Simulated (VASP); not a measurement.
# Ac2O3 (P-3m1) in VASP: single point with PBEsol

Aim: the single point of Ac2O3 with PBEsol.

Program: VASP 6.6.1. These are calculated values, not measurements. Logs are shortened: lines on timing, memory, paths and dates and some standing lists are left out, and cuts for length are marked.

## Step 1: The cell of the first run

It takes space group P-3m1 (No. 164, trigonal). The conventional cell has a = 4.080 Å, b = 4.080 Å, c = 6.300 Å, α = 90.00°, β = 90.00°, γ = 120.00°. Ac (site symmetry 3m) has 7 O at 2.46 to 2.82 Å within 3.2 Å. Within 3.7 Å of O (site symmetry -3m) lie 6 Ac at 2.82 Å and 6 O at 3.25 Å. O (site symmetry 3m) has 4 Ac at 2.46 to 2.51 Å and 6 O at 2.97 to 3.25 Å within 3.3 Å.

## Step 2: Single point, PBEsol

The input, INCAR:

```
SYSTEM = Ac2O3
  PREC = Accurate
  ENCUT = 520
  EDIFF = 1E-6
  ISMEAR = 0
  SIGMA = 0.01
  LREAL = .FALSE.
  LASPH = .TRUE.
  NELM = 100
  ALGO = Normal
  ISIF = 2
  LWAVE = .FALSE.
  LCHARG = .FALSE.
  GGA = PS
  NBANDS = 28
```

The input, KPOINTS:

```
Automatic mesh
0
G
  6 6 4
  0 0 0
```

The input, POSCAR:

```
Ac2O3
1.0
    4.0800002036      0.0000000000      0.0000000000
   -2.0400001018      3.5333838237      0.0000000000
    0.0000000000      0.0000000000      6.3000000000
Ac O
2 3
Direct
    0.3333333333      0.6666666667      0.2459562125
    0.6666666667      0.3333333333      0.7540437875
    0.0000000000      0.0000000000      0.0000000000
    0.3333333333      0.6666666667      0.6436314435
    0.6666666667      0.3333333333      0.3563685565
```

Potentials or basis: VASP PAW PBE potentials, release 64 (Ac, O).

Run with:

```
$ cat potpaw_PBE.64/Ac/POTCAR potpaw_PBE.64/O/POTCAR > POTCAR
$ mpirun -np 1 vasp_std > vasp.out
```

OUTCAR:

```text
SYSTEM = Ac2O3
   PREC = Accurate
   ENCUT = 520
   EDIFF = 1E-6
   ISMEAR = 0
   LREAL = .FALSE.
   LASPH = .TRUE.
   NELM = 100
   ISIF = 2
   GGA = PS

 ion  position               nearest neighbor table
   1  0.333  0.667  0.246-   5 2.46   5 2.46   5 2.46   4 2.51   3 2.82   3 2.82   3 2.82
   2  0.667  0.333  0.754-   4 2.46   4 2.46   4 2.46   5 2.51   3 2.82   3 2.82   3 2.82
   3  0.000  0.000  0.000-   1 2.82   2 2.82   1 2.82   2 2.82   2 2.82   1 2.82
   4  0.333  0.667  0.644-   2 2.46   2 2.46   2 2.46   1 2.51
   5  0.667  0.333  0.356-   1 2.46   1 2.46   1 2.46   2 2.51

  LATTYP: Found a hexagonal cell.
 ALAT       =     4.0800002036
 C/A-ratio  =     1.5441175700

  Lattice vectors:

 A1 = (   4.0800002036,   0.0000000000,   0.0000000000)
 A2 = (  -2.0400001018,   3.5333838237,   0.0000000000)
 A3 = (   0.0000000000,   0.0000000000,   6.3000000000)

Analysis of symmetry for initial positions (statically):
=====================================================================
 Subroutine PRICEL returns:
 Original cell was already a primitive cell.

 Routine SETGRP: Setting up the symmetry group for a
 hexagonal supercell.

 Subroutine GETGRP returns: Found 12 space group operations
 (whereof 12 operations were pure point group operations)
 out of a pool of 24 trial point group operations.

The static configuration has the point symmetry D_3d.

Analysis of symmetry for dynamics (positions and initial velocities):
=====================================================================
 Subroutine PRICEL returns:
 Original cell was already a primitive cell.

 Routine SETGRP: Setting up the symmetry group for a
 hexagonal supercell.

 Subroutine GETGRP returns: Found 12 space group operations
 (whereof 12 operations were pure point group operations)
 out of a pool of 24 trial point group operations.

The dynamic configuration has the point symmetry D_3d.

 Subroutine INISYM returns: Found 12 space group operations
 (whereof 12 operations are pure point group operations),
 and found     1 'primitive' translations

----------------------------------------------------------------------------------------

                                     Primitive cell

  volume of cell :      90.8221

  direct lattice vectors                    reciprocal lattice vectors
     4.080000204  0.000000000  0.000000000     0.245098027  0.141507412  0.000000000
    -2.040000102  3.533383824  0.000000000     0.000000000  0.283014824  0.000000000
     0.000000000  0.000000000  6.300000000     0.000000000  0.000000000  0.158730159

  length of vectors
     4.080000204  4.080000204  6.300000000     0.283014824  0.283014824  0.158730159

  position of ions in fractional coordinates (direct lattice)
     0.333333333  0.666666667  0.245956212
     0.666666667  0.333333333  0.754043788
     0.000000000  0.000000000  0.000000000
     0.333333333  0.666666667  0.643631443
     0.666666667  0.333333333  0.356368557

  ion indices of the primitive-cell ions
   primitive index   ion index
                 1           1
                 2           2
                 3           3
                 4           4
                 5           5

----------------------------------------------------------------------------------------

 KPOINTS: Automatic mesh

Automatic generation of k-mesh.
 Grid dimensions read from file:
 generate k-points for:    6    6    4

 Generating k-lattice:

  Cartesian coordinates                     Fractional coordinates (reciprocal lattice)
     0.040849671  0.023584569  0.000000000     0.166666667  0.000000000  0.000000000
     0.000000000  0.047169137  0.000000000     0.000000000  0.166666667  0.000000000
     0.000000000  0.000000000  0.039682540     0.000000000  0.000000000  0.250000000

  Length of vectors
     0.047169137  0.047169137  0.039682540

  Shift w.r.t. Gamma in fractional coordinates (k-lattice)
     0.000000000  0.000000000  0.000000000

 Subroutine IBZKPT returns following result:
 ===========================================

 Found     24 irreducible k-points:

 Following reciprocal coordinates:
            Coordinates               Weight
  0.000000  0.000000  0.000000      1.000000
  0.166667  0.000000  0.000000      6.000000
  0.333333  0.000000  0.000000      6.000000
  0.500000  0.000000  0.000000      3.000000
  0.166667  0.166667  0.000000      6.000000
  0.333333  0.166667  0.000000     12.000000
[... 16 lines left out ...]
  0.333333  0.166667  0.500000     12.000000
  0.333333  0.333333  0.500000      2.000000
   k-points           NKPTS =     24   k-points in BZ     NKDIM =     24   number of bands    NBANDS=     28
   number of dos      NEDOS =    301   number of ions     NIONS =      5
   total plane-waves  NPLWV =  43200
   dimension x,y,z NGX =    30 NGY =   30 NGZ =   48
   dimension x,y,z NGXF=    60 NGYF=   60 NGZF=   96
   ions per type =               2   3
   NGX,Y,Z   is equivalent  to a cutoff of  12.22, 12.22, 12.67 a.u.
   NGXF,Y,Z  is equivalent  to a cutoff of  24.45, 24.45, 25.33 a.u.
 SYSTEM =  Ac2O3
   PREC   = accura    normal or accurate (medium, high low for compatibility)
   ISTART =      0    job   : 0-new  1-cont  2-samecut
   ICHARG =      2    charge: 1-file 2-atom 10-const
   ISPIN  =      1    spin polarized calculation?
   LNONCOLLINEAR =      F non collinear calculations
   LSORBIT =      F    spin-orbit coupling
   LASPH  =      T    aspherical Exc in radial PAW
   ENCUT  =  520.0 eV  38.22 Ry    6.18 a.u.   7.59  7.59 11.71*2*pi/ulx,y,z
   NELM   =    100;   NELMIN=  2; NELMDL= -5     # of ELM steps
   EDIFF  = 0.1E-05   stopping-criterion for ELM
   LREAL  =      F    real-space projection
   EDIFFG = 0.1E-04   stopping-criterion for IOM
   NSW    =      0    number of steps for IOM
   IBRION =     -1    ionic relax: 0-MD 1-quasi-New 2-CG
   NFREE  =      0    steps in history (QN), initial steepest desc. (CG)
   ISIF   =      2    stress and relaxation
   ISYM   =      2    0-nonsym 1-usesym 2-fastsym
   POTIM  = 0.5000    time-step for ionic-motion
   TEBEG  =    0.0;   TEEND  =   0.0 temperature during run
   PSTRESS=    0.0 pullay stress
   NELECT =      40.0000    total number of electrons
   NUPDOWN=      -1.0000    fix difference up-down
   EMIN   =  10.00;   EMAX   =-10.00  energy-range for DOS
   EFERMI =   0.00;   METHOD = LEGACY
   ISMEAR =     0;   SIGMA  =   0.01  broadening in eV -4-tet -1-fermi 0-gaus
   EFERMI_NEDOS =   21; number of points for ismear=-14 and -15
   IALGO  =     38    algorithm
   IMIX   =      4    mixing-type and parameters
     AMIX     =   0.40;   BMIX     =  1.00
     AMIX_MAG =   1.60;   BMIX_MAG =  1.00
  volume/ion in A,a.u.               =      18.16       122.58
  Fermi-wavevector in a.u.,A,eV,Ry     =   1.245559  2.353765 21.108313  1.551417
  Thomas-Fermi vector in A             =   2.379776
   LORBIT       =      0    0 simple, 1 ext, 2 COOP (PROOUT), +10 PAW based schemes
   GGA     = PS    functional components
   LHFCALC =     F    Hartree Fock is set to
   AEXX    =    0.0000 exact exchange contribution
   IVDW    =     0    specifies the selected vdW correction
   LEPSILON=     F    determine dielectric tensor
   LRPA    =     F    only Hartree local field effects (RPA)
 non-spin polarized calculation
 Gauss-broadening in eV      SIGMA  =   0.01
  energy-cutoff  :      520.00
  volume of cell :       90.82
 maximum number of plane-waves:      2468
   NGX = 15   NGY = 15   NGZ = 23

 number of electron      40.0000017 magnetization

 Free energy of the ion-electron system (eV)
  ---------------------------------------------------
  ext. energy  EPLUGINS =         0.00000000
  ---------------------------------------------------
  free energy    TOTEN  =       -41.48741557 eV

  energy without entropy =      -41.48741557  energy(sigma->0) =      -41.48741557

 E-fermi :   4.6734     XC(G=0): -10.7065

 val. band max:        4.5853252260   @ k =   0.3333   0.1667   0.5000
 cond. band min:       8.0456749103   @ k =   0.0000   0.0000   0.0000
 fundamental gap:      3.4603496843
 Fermi energy:         4.6734100114

 k-point     1 :       0.0000    0.0000    0.0000
  band No.  band energies     occupation
      1     -27.4622      2.00000
      2     -27.3050      2.00000
      3     -11.9904      2.00000
      4     -11.0733      2.00000
      5     -10.5802      2.00000
      6      -7.1495      2.00000
[... 20 lines left out ...]
     27      12.8116      0.00000
     28      12.8123      0.00000

 k-point     2 :       0.1667    0.0000    0.0000
  band No.  band energies     occupation
      1     -27.4343      2.00000
      2     -27.2955      2.00000
      3     -12.0198      2.00000
      4     -11.3517      2.00000
      5     -10.6983      2.00000
      6      -7.2781      2.00000
[... 20 lines left out ...]
     27      12.6243      0.00000
     28      12.7668      0.00000

 k-point     3 :       0.3333    0.0000    0.0000
  band No.  band energies     occupation
      1     -27.3725      2.00000
      2     -27.2818      2.00000
      3     -12.1584      2.00000
      4     -11.8682      2.00000
      5     -10.6963      2.00000
      6      -7.6320      2.00000
[... 20 lines left out ...]
     27      12.5946      0.00000
     28      12.7670      0.00000

 k-point     4 :       0.5000    0.0000    0.0000
  band No.  band energies     occupation
      1     -27.3336      2.00000
      2     -27.2826      2.00000
      3     -12.2192      2.00000
      4     -12.1444      2.00000
      5     -10.5983      2.00000
      6      -7.9122      2.00000
[... 578 lines left out ...]
     27      12.4020      0.00000
     28      12.6130      0.00000

 k-point    23 :       0.3333    0.1667    0.5000
  band No.  band energies     occupation
      1     -27.3100      2.00000
      2     -27.3060      2.00000
      3     -12.3096      2.00000
      4     -12.1124      2.00000
      5     -10.6414      2.00000
      6      -7.6254      2.00000
[... 20 lines left out ...]
     27      12.5070      0.00000
     28      12.7481      0.00000

 k-point    24 :       0.3333    0.3333    0.5000
  band No.  band energies     occupation
      1     -27.2983      2.00000
      2     -27.2983      2.00000
      3     -12.2499      2.00000
      4     -12.2499      2.00000
      5     -10.7842      2.00000
      6      -7.8540      2.00000
[... 20 lines left out ...]
     27      12.8590      0.00000
     28      12.8591      0.00000

------------------------ aborting loop because EDIFF is reached ----------------------------------------

  FORCE on cell =-STRESS in cart. coord.  units (eV):
  Direction    XX          YY          ZZ          XY          YZ          ZX
  --------------------------------------------------------------------------------------
  -------------------------------------------------------------------------------------
  Total       -1.1611010     -1.1611010     -1.0980147      0.0000000      0.0000000      0.0000000
  in kB      -20.4827853    -20.4827853    -19.3698907      0.0000000      0.0000000      0.0000000
  external PRESSURE =     -20.1118205 kB  Pullay stress =       0.0000000 kB

 VOLUME and BASIS-vectors are now :
 -----------------------------------------------------------------------------
  energy-cutoff  :      520.00
  volume of cell :       90.82
      direct lattice vectors                 reciprocal lattice vectors
     4.080000204  0.000000000  0.000000000     0.245098027  0.141507412  0.000000000
    -2.040000102  3.533383824  0.000000000     0.000000000  0.283014824  0.000000000
     0.000000000  0.000000000  6.300000000     0.000000000  0.000000000  0.158730159

 POSITION                                       TOTAL-FORCE (eV/Angst)
 -----------------------------------------------------------------------------------
     -0.00000      2.35559      1.54952        -0.000000      0.000000     -0.001607
      2.04000      1.17779      4.75048         0.000000      0.000000      0.001607
      0.00000      0.00000      0.00000        -0.000000      0.000000      0.000000
     -0.00000      2.35559      4.05488         0.000000     -0.000000      0.005552
      2.04000      1.17779      2.24512        -0.000000      0.000000     -0.005552
 -----------------------------------------------------------------------------------
    total drift:                                0.000000      0.000000      0.000000

  FREE ENERGIE OF THE ION-ELECTRON SYSTEM (eV)
  ---------------------------------------------------
  free  energy   TOTEN  =       -41.4874155724 eV

  energy  without entropy=      -41.4874155724  energy(sigma->0) =      -41.48741557
```

Run time: 33 s. Hardware: 1 thread of Intel Xeon 6975P-C (Granite Rapids), shared host; peak memory 0.23 GiB.

Results:

| Item | Value |
| --- | --- |
| Free energy | -41.4874 eV |
| Pressure | -2.0 GPa |
| Largest force | 0.006 eV/Å |
| Band gap on the k mesh | 3.46 eV (least direct gap 3.71 eV) |

Forces in eV/Å, atoms in the order of the input:
```
Ac   0.000  0.000 -0.002
Ac   0.000  0.000  0.002
O    0.000  0.000  0.000
O    0.000  0.000  0.006
O    0.000  0.000 -0.006
```

Stress tensor (GPa, compression positive):
```
-2.05  0.00  0.00
 0.00 -2.05  0.00
 0.00  0.00 -1.94
```

Levels at points of the mesh, in eV from the valence-band top:
| k point | band 18 | band 19 | band 20 | band 21 | band 22 | band 23 |
| --- | --- | --- | --- | --- | --- | --- |
| (0.00, 0.00, 0.00) | -0.48 | -0.48 | -0.25 | 3.46 | 5.04 | 5.04 |
| (0.50, 0.00, 0.00) | -0.56 | -0.32 | -0.29 | 3.79 | 5.52 | 5.67 |
| (0.00, 0.00, 0.50) | -1.01 | -0.35 | -0.35 | 4.91 | 5.41 | 5.41 |
| (0.50, 0.00, 0.50) | -0.64 | -0.31 | 0.00 | 4.80 | 4.84 | 6.74 |

Caveat: the PAW data sets were made with another functional, which shifts forces and pressure a little; spin-orbit coupling is left out, which moves the levels of the heavy elements. A hybrid or GW would open this gap; PBEsol tends to underestimate it.
